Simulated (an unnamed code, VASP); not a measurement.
# CdO (Monteponite) in two plane-wave programs

Wanted: the spread between two codes on one cell, functional and k mesh. The cell is taken from a series of VASP runs on this material, whose earlier steps may have relaxed, scaled or displaced it; both programs get it as it stands.

Program: the unnamed code. Level of theory: plane waves, with VASP 6.6.1 beside it; relaxation of cell and atoms at PBEsol with D3(BJ). Results are calculated unless marked as measured.

## (1) Set-up

It takes space group Fm-3m (No. 225, cubic). Conventional cell: a = 4.673 Å, b = 4.673 Å, c = 4.673 Å, α = 90.00°, β = 90.00°, γ = 90.00°. Nearest to Cd lie 6 O at 2.34 Å. Nearest to O lie 6 Cd at 2.34 Å. Farther neighbours and most contacts between anions are not listed.

## (2) VASP: relaxation of cell and atoms, PBEsol with D3(BJ)

The relaxed volume is the usual yardstick between codes: its relative difference is about their pressure difference at one cell divided by the bulk modulus.

Lines of VASP's logs that name or quote its potential files are left out.

INCAR reads:

```
SYSTEM = CdO
PREC = Accurate
ENCUT = 520
EDIFF = 1E-06
NELM = 100
ISMEAR = 0
SIGMA = 0.05
LREAL = .FALSE.
ALGO = Normal
GGA = PS
IVDW = 12
NBANDS = 15
LORBIT = 11
LWAVE = .FALSE.
LCHARG = .FALSE.
KPAR = 4
IBRION = 2
NSW = 50
ISIF = 3
EDIFFG = -0.006
```

POSCAR reads:

```
CdO
1.0
    0.0000000000      2.3363247435      2.3363247435
    2.3363247435      0.0000000000      2.3363247435
    2.3363247435      2.3363247435      0.0000000000
Cd O
1 1
Direct
    0.0000000000      0.0000000000      0.0000000000
    0.5000000000      0.5000000000      0.5000000000
```

KPOINTS reads:

```
Automatic mesh
0
Gamma
12 12 12
0 0 0
```

The projector-augmented-wave data sets are Cd and O (PBE family, release 64).

Run with:

```
$ mpirun -np 4 vasp_std
```

Numbers of over 12 decimals in the logs are rounded to 6 here.

The program printed:

```text
[banner, memory and clock lines left out]
running    4 mpi-ranks, on    1 nodes
 distrk:  each k-point on    1 cores,    4 groups
 distr:  one band on    1 cores,    1 groups

 POSCAR found type information on POSCAR CdO
 POSCAR found :  2 types and       2 ions
|                                                                             |
|               ----> ADVICE to this user running VASP <----                  |
|                                                                             |
|     You enforced a specific xc type in the INCAR file but a different       |
|     [... a line on the potential file left out ...]
|     I HOPE YOU KNOW WHAT YOU ARE DOING!                                     |
|                                                                             |

 LDA part: xc-table for (Slater+PW92), standard interpolation
 POSCAR, INCAR and KPOINTS ok, starting setup
 FFT: planning ... GRIDC
 FFT: planning ... GRID_SOFT
 FFT: planning ... GRID
 WAVECAR not read
 entering main loop
       N       E                     dE             d eps       ncg     rms          rms(c)
DAV:   1     0.111517274371E+03    0.11152E+03   -0.10742E+04  2344   0.124E+03
DAV:   2    -0.679632516999E+01   -0.11831E+03   -0.10886E+03  2489   0.298E+02
DAV:   3    -0.100561236095E+02   -0.32598E+01   -0.32550E+01  2510   0.542E+01
DAV:   4    -0.100635843047E+02   -0.74607E-02   -0.74606E-02  2713   0.260E+00
DAV:   5    -0.100636047780E+02   -0.20473E-04   -0.20473E-04  2622   0.121E-01    0.102E+01
DAV:   6    -0.856008259324E+01    0.15035E+01   -0.43121E+00  2953   0.380E+01    0.929E+00
DAV:   7    -0.852202939401E+01    0.38053E-01   -0.59291E-01  2286   0.778E+00    0.493E+00
DAV:   8    -0.850164801614E+01    0.20381E-01   -0.10570E-01  2272   0.294E+00    0.655E-01
DAV:   9    -0.849763806741E+01    0.40099E-02   -0.82144E-03  2547   0.976E-01    0.125E-01
DAV:  10    -0.849762450154E+01    0.13566E-04   -0.95981E-04  2293   0.320E-01    0.472E-02
DAV:  11    -0.849764483381E+01   -0.20332E-04   -0.58548E-05  2559   0.801E-02    0.189E-02
DAV:  12    -0.849764102855E+01    0.38053E-05   -0.10920E-05  2342   0.416E-02    0.431E-03
DAV:  13    -0.849764095500E+01    0.73551E-07   -0.53816E-07  1290   0.777E-03
   1 F= -.90127341E+01 E0= -.90126914E+01  d E =-.901273E+01
 curvature:   0.00 expect dE= 0.000E+00 dE for cont linesearch  0.000E+00
 trial: gam= 0.00000 g(F)=  0.302E-59 g(S)=  0.169E-05 ort = 0.000E+00 (trialstep = 0.100E+01)
 search vector abs. value=  0.169E-05
 reached required accuracy - stopping structural energy minimisation
```

From OUTCAR (step 2):

```text
ion  position               nearest neighbor table
   1  0.000  0.000  0.000-   2 2.34   2 2.34   2 2.34   2 2.34   2 2.34   2 2.34
   2  0.500  0.500  0.500-   1 2.34   1 2.34   1 2.34   1 2.34   1 2.34   1 2.34

  LATTYP: Found a face centered cubic cell.
 ALAT       =     4.6726494870

 Subroutine GETGRP returns: Found 48 space group operations
 (whereof 48 operations were pure point group operations)

The static configuration has the point symmetry O_h .

 Found     72 irreducible k-points:

   k-points           NKPTS =     72   k-points in BZ     NKDIM =     72   number of bands    NBANDS=     15

   dimension x,y,z NGX =    28 NGY =   28 NGZ =   28
   dimension x,y,z NGXF=    56 NGYF=   56 NGZF=   56

   ENCUT  =  520.0 eV  38.22 Ry    6.18 a.u.   6.14  6.14  6.14*2*pi/ulx,y,z

   NELECT =      18.0000    total number of electrons

 k-points in reciprocal lattice and weights: Automatic mesh
   0.00000000  0.00000000  0.00000000       0.001
   0.08333333  0.00000000  0.00000000       0.005
   0.16666667  0.00000000  0.00000000       0.005
   0.25000000  0.00000000  0.00000000       0.005
   0.33333333  0.00000000  0.00000000       0.005
   0.41666667  0.00000000  0.00000000       0.005
   0.50000000  0.00000000  0.00000000       0.002
   0.08333333  0.08333333  0.00000000       0.003
   0.16666667  0.08333333  0.00000000       0.014
[...]
-0.33333333  0.50000000  0.16666667       0.007
  -0.25000000  0.50000000  0.25000000       0.003

 average (electrostatic) potential at core
       1 -37.4276       2 -71.9070

 E-fermi :   2.0996

 k-point     1 :       0.0000    0.0000    0.0000
  band No.  band energies     occupation
    ...
      6      -4.3309      2.00000
      7       0.6207      2.00000
      8       0.6207      2.00000
      9       0.6207      2.00000
     10       1.5480      2.00000
     11      16.8363      0.00000
     12      19.0475      0.00000
     13      19.0475      0.00000
     14      19.0475      0.00000
     15      20.3502      0.00000

 k-point     2 :       0.0833    0.0000    0.0000
  band No.  band energies     occupation
    ...
      5      -4.3863      2.00000
      6      -4.3863      2.00000
      7      -0.0966      2.00000
      8       0.7262      2.00000
      9       0.7262      2.00000
     10       2.3655      0.00000
     11      15.9501      0.00000
     12      18.4652      0.00000
     13      18.4652      0.00000
     14      18.5207      0.00000
    ...

 k-point     3 :       0.1667    0.0000    0.0000
  band No.  band energies     occupation
    ...
      5      -4.4250      2.00000
      6      -4.4250      2.00000
      7      -0.9399      2.00000
      8       1.0033      2.00000
      9       1.0033      2.00000
     10       3.5225      0.00000
     11      14.0844      0.00000
     12      17.2359      0.00000
     13      17.2359      0.00000
     14      18.4761      0.00000
    ...

 Edisp (eV)   -0.51509

  Total      -0.00484    -0.00484    -0.00484     0.00000     0.00000    -0.00000
  in kB      -0.30385    -0.30385    -0.30385     0.00000     0.00000    -0.00000
  external pressure =       -0.30 kB  Pullay stress =        0.00 kB

  energy-cutoff  :      520.00
  volume of cell :       25.51
      direct lattice vectors                 reciprocal lattice vectors
     0.000000000  2.336324744  2.336324744    -0.214011345  0.214011345  0.214011345
     2.336324744  0.000000000  2.336324744     0.214011345 -0.214011345  0.214011345
     2.336324744  2.336324744  0.000000000     0.214011345  0.214011345 -0.214011345

 POSITION                                       TOTAL-FORCE (eV/Angst)
 -----------------------------------------------------------------------------------
      0.00000      0.00000      0.00000        -0.000000     -0.000000      0.000000
      2.33632      2.33632      2.33632         0.000000      0.000000     -0.000000
 -----------------------------------------------------------------------------------
    total drift:                                0.000000      0.000000      0.000000

  FREE ENERGIE OF THE ION-ELECTRON SYSTEM (eV)
  ---------------------------------------------------
  free  energy   TOTEN  =        -9.0127340504 eV

  energy  without entropy=       -9.0126487644  energy(sigma->0) =       -9.01269141

 reached required accuracy - stopping structural energy minimisation

 total charge
# of ion       s       p       d       tot
------------------------------------------
    1        0.342   0.270   9.651  10.264
    2        1.569   3.345   0.000   4.914
--------------------------------------------------
tot          1.912   3.616   9.651  15.178

[... 3 further parts left out ...]
```

CONTCAR:

```
CdO
   1.00000000000000
     0.0000000000000000    2.3363247435000001    2.3363247435000001
     2.3363247435000001    0.0000000000000000    2.3363247435000001
     2.3363247435000001    2.3363247435000001    0.0000000000000000
  Cd              O
     1     1
Direct
     0.0000000000000000    0.0000000000000000    0.0000000000000000
     0.5000000000000000    0.5000000000000000    0.5000000000000000
```

## (3) the unnamed code: relaxation of cell and atoms, PBEsol with D3(BJ)

The unnamed code runs on its default PAW (the set named soft_2) files.

The same cell, functional, mesh and smearing now go to the unnamed code, which takes its cutoff from its data sets.

input.yaml reads:

```yaml
crystal:
  lattice:
    - [0.0, 2.3363247435, 2.3363247435]
    - [2.3363247435, 0.0, 2.3363247435]
    - [2.3363247435, 2.3363247435, 0.0]
  atoms:
    - { symbol: Cd, position: [0.0, 0.0, 0.0] }
    - { symbol: O, position: [0.5, 0.5, 0.5] }
hamiltonian:
  xc: pbesol
  pseudopotentials: { kind: paw }
  dispersion: d3bj
kpoints:
  mp_grid: { grid: [12, 12, 12] }
scf:
  occupations: { method: gaussian, width: 0.05 }
relax:
  f_tol: 0.01
  max_steps: 60
  cell: { stress_tol: 0.05 }
output:
  forces: true
  stress: true
```

Run with:

```
$ dft run input.yaml --threads 4 --pin off --max-ram 9216MiB --backend cpu --events-out ev --progress --plain --runs-dir out
```

The program printed:

```text
Engine: dft, aarch64-unknown-linux-gnu
Pseudopotentials: kind: paw
Pseudopotential: Cd, paw, valence charge 20, recommended cutoff 420 eV (normal), Cd.paw
Pseudopotential: O, paw, valence charge 6, recommended cutoff 420 eV (normal), O.paw
Functional definition: PBEsol
  exchange = pbesol_x
  correlation = pbesol_c
Crystal: 2 atoms, lattice volume = 25.505 Å³
Basis set: ecut = 420 eV, 531 PW (Γ), exchange–correlation on 48×48×48 points (8 copies of the dense FFT grid, shifted against one another)
Bands: 17, of which v1, the nominal top of the filled ones, is band 13 counted from 1 (12 counted from 0)
Symmetry: 48 space group operations
Space group: Fm-3m (ITA 225), of the structure as read, at distance tolerance 2.9e-5 Å
k-points: 72 of 1728
Non-local potential: Cd, projectors of the file, l = 0: 3, l = 1: 2, l = 2: 2, l = 3: 1
Non-local potential: O, projectors of the file, l = 0: 2, l = 1: 2, l = 2: 1
PAW form: soft (Blöchl's): semilocal exchange-correlation on the pseudo side does not see the compensation charge
PAW frozen core: Cd, regenerated for the run's functional, and the local potential with it (the file was generated under x = pbe(κ = 0.804, μ = 0.219515), c = pbe(β = 0.066725))
PAW frozen core: O, regenerated for the run's functional, and the local potential with it (the file was generated under x = pbe(κ = 0.804, μ = 0.219515), c = pbe(β = 0.066725))
PAW one-centre angular grid: Cd, 590 points (default); XC on 64 Gauss nodes
PAW one-centre angular grid: O, 110 points (default); XC on 64 Gauss nodes
Initial density: superposition of atomic densities (neutral atoms: chi_scale 0, normalization atom), corrected by the library's trained network
Initial wavefunctions: pseudopotential atomic-orbital guess
Functional: x = pbesol(κ = 0.804, μ = 0.123457), c = pbesol(β = 0.046)
SCF iter   1: F=—  HF=-8745.012644 eV  |F-HF|=—  |Δ(HF+E_count)|=         —  Δρ=1.60e-2  dr2=5.53e-2  ethr=1.77e-3  ⟨swp⟩=5.1  Hψ=5452  notcnv=0
preconditioner: auto → none  [insulator: Δε(μ)=0.220 eV  Ē_g=15.371 eV  σ=0.050 eV  W_gap=0.91  n_scr=14 (ndim 8)  ℏωp=31.2 eV  f_vac=0.000  D(μ)=0.07/eV (n_scr^D=0)  ε∞_Penn≈5.1]
SCF iter   2: F=—  HF=-8744.999865 eV  |F-HF|=—  |Δ(HF+E_count)|=   1.28e-2  Δρ=5.14e-3  dr2=6.93e-3  ethr=2.13e-4  ⟨swp⟩=2.0  Hψ=2079  notcnv=0
SCF iter   3: F=—  HF=-8744.998335 eV  |F-HF|=—  |Δ(HF+E_count)|=   1.53e-3  Δρ=1.14e-3  dr2=2.18e-4  ethr=2.67e-5  ⟨swp⟩=2.0  Hψ=1587  notcnv=0
SCF iter   4: F=—  HF=-8744.998269 eV  |F-HF|=—  |Δ(HF+E_count)|=   6.64e-5  Δρ=3.26e-4  dr2=1.20e-5  ethr=8.40e-7  ⟨swp⟩=2.7  Hψ=2365  notcnv=0
SCF iter   5: F=—  HF=-8744.998247 eV  |F-HF|=—  |Δ(HF+E_count)|=   2.24e-5  Δρ=1.95e-5  dr2=5.32e-8  ethr=4.61e-8  ⟨swp⟩=1.8  Hψ=1673  notcnv=0
SCF iter   6: F=-8744.998247 eV  HF=-8744.998247 eV  |F-HF|=2.04e-10  |Δ(HF+E_count)|=   4.55e-9  Δρ=2.17e-6  dr2=4.70e-10  ethr=2.05e-10  ⟨swp⟩=2.0  Hψ=3733  notcnv=0
SCF 1 converged in 6 iterations: F = -8744.998247 eV  dr2 = 4.70e-10
  greatest PAW one-centre occupation: 1.000 electrons in one spin orbital (limit 2), on the Cd atom at site 0 (counted from 0), in its partial waves of l = 0
relax step   1: F+E_penalty+E_count = -8744.99824652 eV  Δ(F+E_penalty+E_count) = +0.000e0 eV  max|allowed force component| = 8.875e-30 eV/Å  Δτ_max = 0.0000 Å  P = -1.706 GPa  Ω = 25.505 Å³  (6 SCF iters, dr2 threshold 1.00e-7 eV, accepted)
[...]
relax step   2: F+E_penalty+E_count = -8745.00081289 eV  Δ(F+E_penalty+E_count) = -2.566e-3 eV  max|allowed force component| = 4.930e-30 eV/Å  Δτ_max = 0.0000 Å  P = +0.379 GPa  Ω = 25.167 Å³  energy of the carried Pulay correction = +1.138e-3 eV  (6 SCF iters, dr2 threshold 2.00e-7 eV, accepted)
[...]
relax step   3: F+E_penalty+E_count = -8745.00067769 eV  Δ(F+E_penalty+E_count) = +1.352e-4 eV  max|allowed force component| = 5.982e-30 eV/Å  Δτ_max = 0.0000 Å  P = -0.007 GPa  Ω = 25.228 Å³  energy of the carried Pulay correction = +9.322e-4 eV  (6 SCF iters, dr2 threshold 2.00e-7 eV, accepted)
[...]
relax step   4: F+E_penalty+E_count = -8744.99977232 eV  Δ(F+E_penalty+E_count) = +9.054e-4 eV  max|allowed force component| = 5.949e-30 eV/Å  Δτ_max = 0.0000 Å  P = -0.060 GPa  Ω = 25.228 Å³  stress off target by 5.95e-2 GPa  SCF on the basis re-selected at this cell (its energy is not comparable with the rows above)  (6 SCF iters)
[...]
relax step   5: F+E_penalty+E_count = -8744.99980592 eV  Δ(F+E_penalty+E_count) = -3.361e-5 eV  max|allowed force component| = 6.623e-30 eV/Å  Δτ_max = 0.0000 Å  P = -0.001 GPa  Ω = 25.218 Å³  energy of the carried Pulay correction = +3.183e-5 eV  (6 SCF iters, dr2 threshold 8.85e-9 eV, accepted)
[...]
relax step   6: F+E_penalty+E_count = -8744.99976799 eV  Δ(F+E_penalty+E_count) = +3.794e-5 eV  max|allowed force component| = 8.234e-30 eV/Å  Δτ_max = 0.0000 Å  P = -0.002 GPa  Ω = 25.218 Å³  stress off target by 1.89e-3 GPa  SCF on the basis re-selected at this cell (its energy is not comparable with the rows above)  (7 SCF iters)
basis re-selected at this cell: Δ(F+E_penalty+E_count) = +3.794e-5 eV, ΔP = -0.001 GPa vs the last step (what re-selecting the basis moved, of the pressure what is left beyond the Pulay correction that the steps carried, after the strain that the cell walked since its last selection, with what the two solves' SCF thresholds leave and, on support functions, any second-order correction that the steps lacked; it is no m [...]
SCF converged after 7 iterations
Free energy (F): -8744.999768 eV
Harris-Foulkes:  -8744.999768 eV  (|F-HF|=1.82e-12)
Internal energy: -8744.999684 eV  (E = F + TS)
E sigma→0 (E₀):  -8744.999726 eV
Entropy (-TS):   -0.000084 eV (-0.042 meV/atom)
Fermi energy:    13.168895 eV
--- Per-component energies (eV) ---
  E_band       = -341.301599
  E_kinetic    = 679.745965
  E_local      = -2983.325889  (includes V_loc(G=0)·N_el)
  E_nonlocal   = 87.333773
  E_hartree    = 1383.738451
  E_xc         = -248.131040
  E_vxc        = -314.344129  (∫ρ·V_xc dr)
  E_paw        = -4167.920519  (= ΣΔE_a)
  E_vpaw       = -578.190630  (= ΣTr[D̂ρ^β])
  E_aug_tail   = 0.002407  (compensation charges beyond the density's cutoff)
  E_ewald      = -3496.298713
  E_disp       = -0.521367  (pairwise vdW)
  E_core_change = 0.377248  (= ΣΔE_core)
  E_smearing   = -0.000084  (= −TS)
  E_closure    = 0.000000  (closes the sum)
  Σ components = -8744.999768   (vs F -8744.999768, Δ=0.00e0)
--- Forces (eV/Å), atoms counted from 1 ---
  atom   1  Cd    -0.00000000     0.00000000    -0.00000000
  atom   2  O      0.00000000    -0.00000000    -0.00000000
  max |Σ_I F_I| component: 1.72e-29 eV/Å
--- Stress (GPa, compression-positive) ---
       -0.001895      -0.000000       0.000000
       -0.000000      -0.001895      -0.000000
        0.000000      -0.000000      -0.001895
  P = ⅓ Tr σ = -0.0019 GPa (-0.019 kbar)
--- Relaxed structure (4 steps of the walk, 4 accepted, 2 SCFs on fresh bases) ---
  F+E_penalty+E_count = -8744.99976799 eV   max|allowed force component| = 8.234e-30 eV/Å   (the final SCF, on the basis selected at the relaxed cell)
  cell:  # Å, volume = 25.2182 Å³
    - [0, 2.327527, 2.327527]
    - [2.327527, 0, 2.327527]
    - [2.327527, 2.327527, 0]
  atoms:
    - { symbol: Cd, position: [0, 0, 0] }
    - { symbol: O, position: [0.5, 0.5, 0.5] }
```

Run time: 3.6 s. Hardware: 4 threads of Arm Neoverse V2, shared host; peak memory 0.31 GiB; 10 s of CPU time.

## (4) Differences

Known differences besides the potentials themselves: both relaxations stop at a tolerance, which leaves soft axes loose, and VASP keeps its plane-wave basis; the data sets hold 26 valence electrons in the unnamed code (default PAW (the set named soft_2) files) and 18 in VASP; the cutoff is 420 eV in the unnamed code and 520 eV in VASP; the unnamed code makes its cores anew for this functional, VASP keeps those of its PBE data sets; VASP leaves aspherical gradient terms in its spheres out (LASPH is not set), the unnamed code keeps them; the unnamed code adds a Pulay correction to the stress that steers its cell, VASP none. Total energies have different zeros and are not compared.

The two programs side by side:

| quantity | unnamed code | VASP | difference |
| --- | --- | --- | --- |
| volume (Å³) | 25.22 | 25.51 | -1.13 % |
| edge a after relaxation, in the typed setting (Å) | 3.292 | 3.304 | -0.38 % |

The walks stopped with 0.00 GPa left in the unnamed code and -0.03 GPa in VASP; each walk ends within a tolerance, so the volume difference is uncertain by about these residues over the bulk modulus, most in soft cells.

## (5) Summary of results

| Item | Value |
| --- | --- |
| difference in volume (relaxation of cell and atoms, PBEsol with D3(BJ)) | -1.1 % |

**Reading.** The difference in volume is -1.1 % (relaxation of cell and atoms, PBEsol with D3(BJ)), within the 1.2 % picked in this series as the mark of a large difference, as far as the stopping tolerances let one tell. Such differences can come from data sets, numerical settings and the points named under the comparisons, not from the functional's error against experiment.

[Lines on the potential files, build, host, timing and source positions are cut from VASP's logs without a mark.]

[Logs are printed without paths, hosts, clocks, repeated set-up lines and the standing remarks that a program may print on its own settings, such as how far it seeks lower states.]

[Hosts, paths, dates, database ids (printed as entryN), source tags and the programs' standing remarks are cut or masked in the printed files.]
